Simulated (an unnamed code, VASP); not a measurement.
**One calculation of TiRh, two programs**

File INCAR:

```
SYSTEM = TiRh
PREC = Accurate ; ENCUT = 500
EDIFF = 1E-6 ; ISMEAR = 0
SIGMA = 0.05 ; LREAL = .FALSE.
LASPH = .TRUE. ; NELM = 120
ALGO = Normal ; ISIF = 2
LWAVE = .FALSE. ; LCHARG = .FALSE.
GGA = PS ; NBANDS = 20
GGA_COMPAT = .FALSE.
```

File KPOINTS:

```
regular mesh
0
G
  12 12 12
  0 0 0
```

POSCAR

```
TiRh
1.0
    3.1152020000      0.0000000000      0.0000000000
    0.0000000000      3.1152020000      0.0000000000
    0.0000000000      0.0000000000      3.1152020000
Ti Rh
1 1
Direct
    0.5000000000      0.5000000000      0.5000000000
    0.0000000000      0.0160503235      0.0000000000
```

Input for the unnamed code:

```yaml
crystal:
  lattice:
    - [3.115202, 0.0, 0.0]
    - [0.0, 3.115202, 0.0]
    - [0.0, 0.0, 3.115202]
  atoms:
    - { symbol: Ti, position: [0.5, 0.5, 0.5] }
    - { symbol: Rh, position: [0.0, 0.0160503235, 0.0] }
basis:
  ecutwfc: 420
  fft_grid_basis: typed
kpoints:
  mp_grid: { grid: [12, 12, 12] }
hamiltonian:
  xc: pbesol
scf:
  occupations: { method: gaussian, width: 0.05 }
output:
  forces: true
  stress: true
  eigenvalues: true
  bader: true
  write_density: true
  volumetric_format: npy
```

Alike in both runs: task single point; functional PBEsol; k mesh 12 × 12 × 12; occupations gaussian, width 0.05 eV; no spin polarisation.

|  | VASP | unnamed code |
| --- | --- | --- |
| version | VASP 6.6.1 | unnamed code |
| potentials or method | VASP PAW PBE potentials, release 64 (Ti_sv, Rh_pv), cutoff 500 eV | scalar-relativistic, plane waves, PAW |
| valence electrons in the cell | 27 | 29 |

The unnamed code gave:

- gap on the k mesh at the Fermi level (eV): none
- pressure (GPa): -8.0
- traceless stress, the component that is largest in VASP (GPa): -0.08
- rms of the force components (eV/Å): 0.100

**Question.** Estimate VASP's values.

**Answer.** gap on the k mesh at the Fermi level (eV): none; pressure (GPa): -8.0; traceless stress, the component that is largest in VASP (GPa): -0.08; rms of the force components (eV/Å): 0.101.

VASP's potentials were made for PBE, not for PBEsol. Atom by atom the forces differ by 0.001 eV/Å (rms over components). A gap of «none» marks a metal or a gap that the smearing closes. VASP's potentials hold 27 valence electrons a cell and the unnamed code's 29, so a difference there can come from the potentials and not from the codes.

How long it took:

|  | unnamed code | VASP |
| --- | --- | --- |
| wall time | 16 s | not given |
| run on | 1 thread | 1 core |
| processor | Arm Neoverse V2 | AMD EPYC 9R45 (Zen 5) |
| launch command | `dft run input.yaml --threads 1 --pin off --max-ram 2560MiB --backend cpu --events-out ev --progress --plain --runs-dir out` | `mpirun -np 1 vasp_std > vasp.out` |

Each run was timed once on a shared host, so it is rough. A run may also have computed things that aren't shown. The unnamed code was a development build. These times show the scale of the cost.
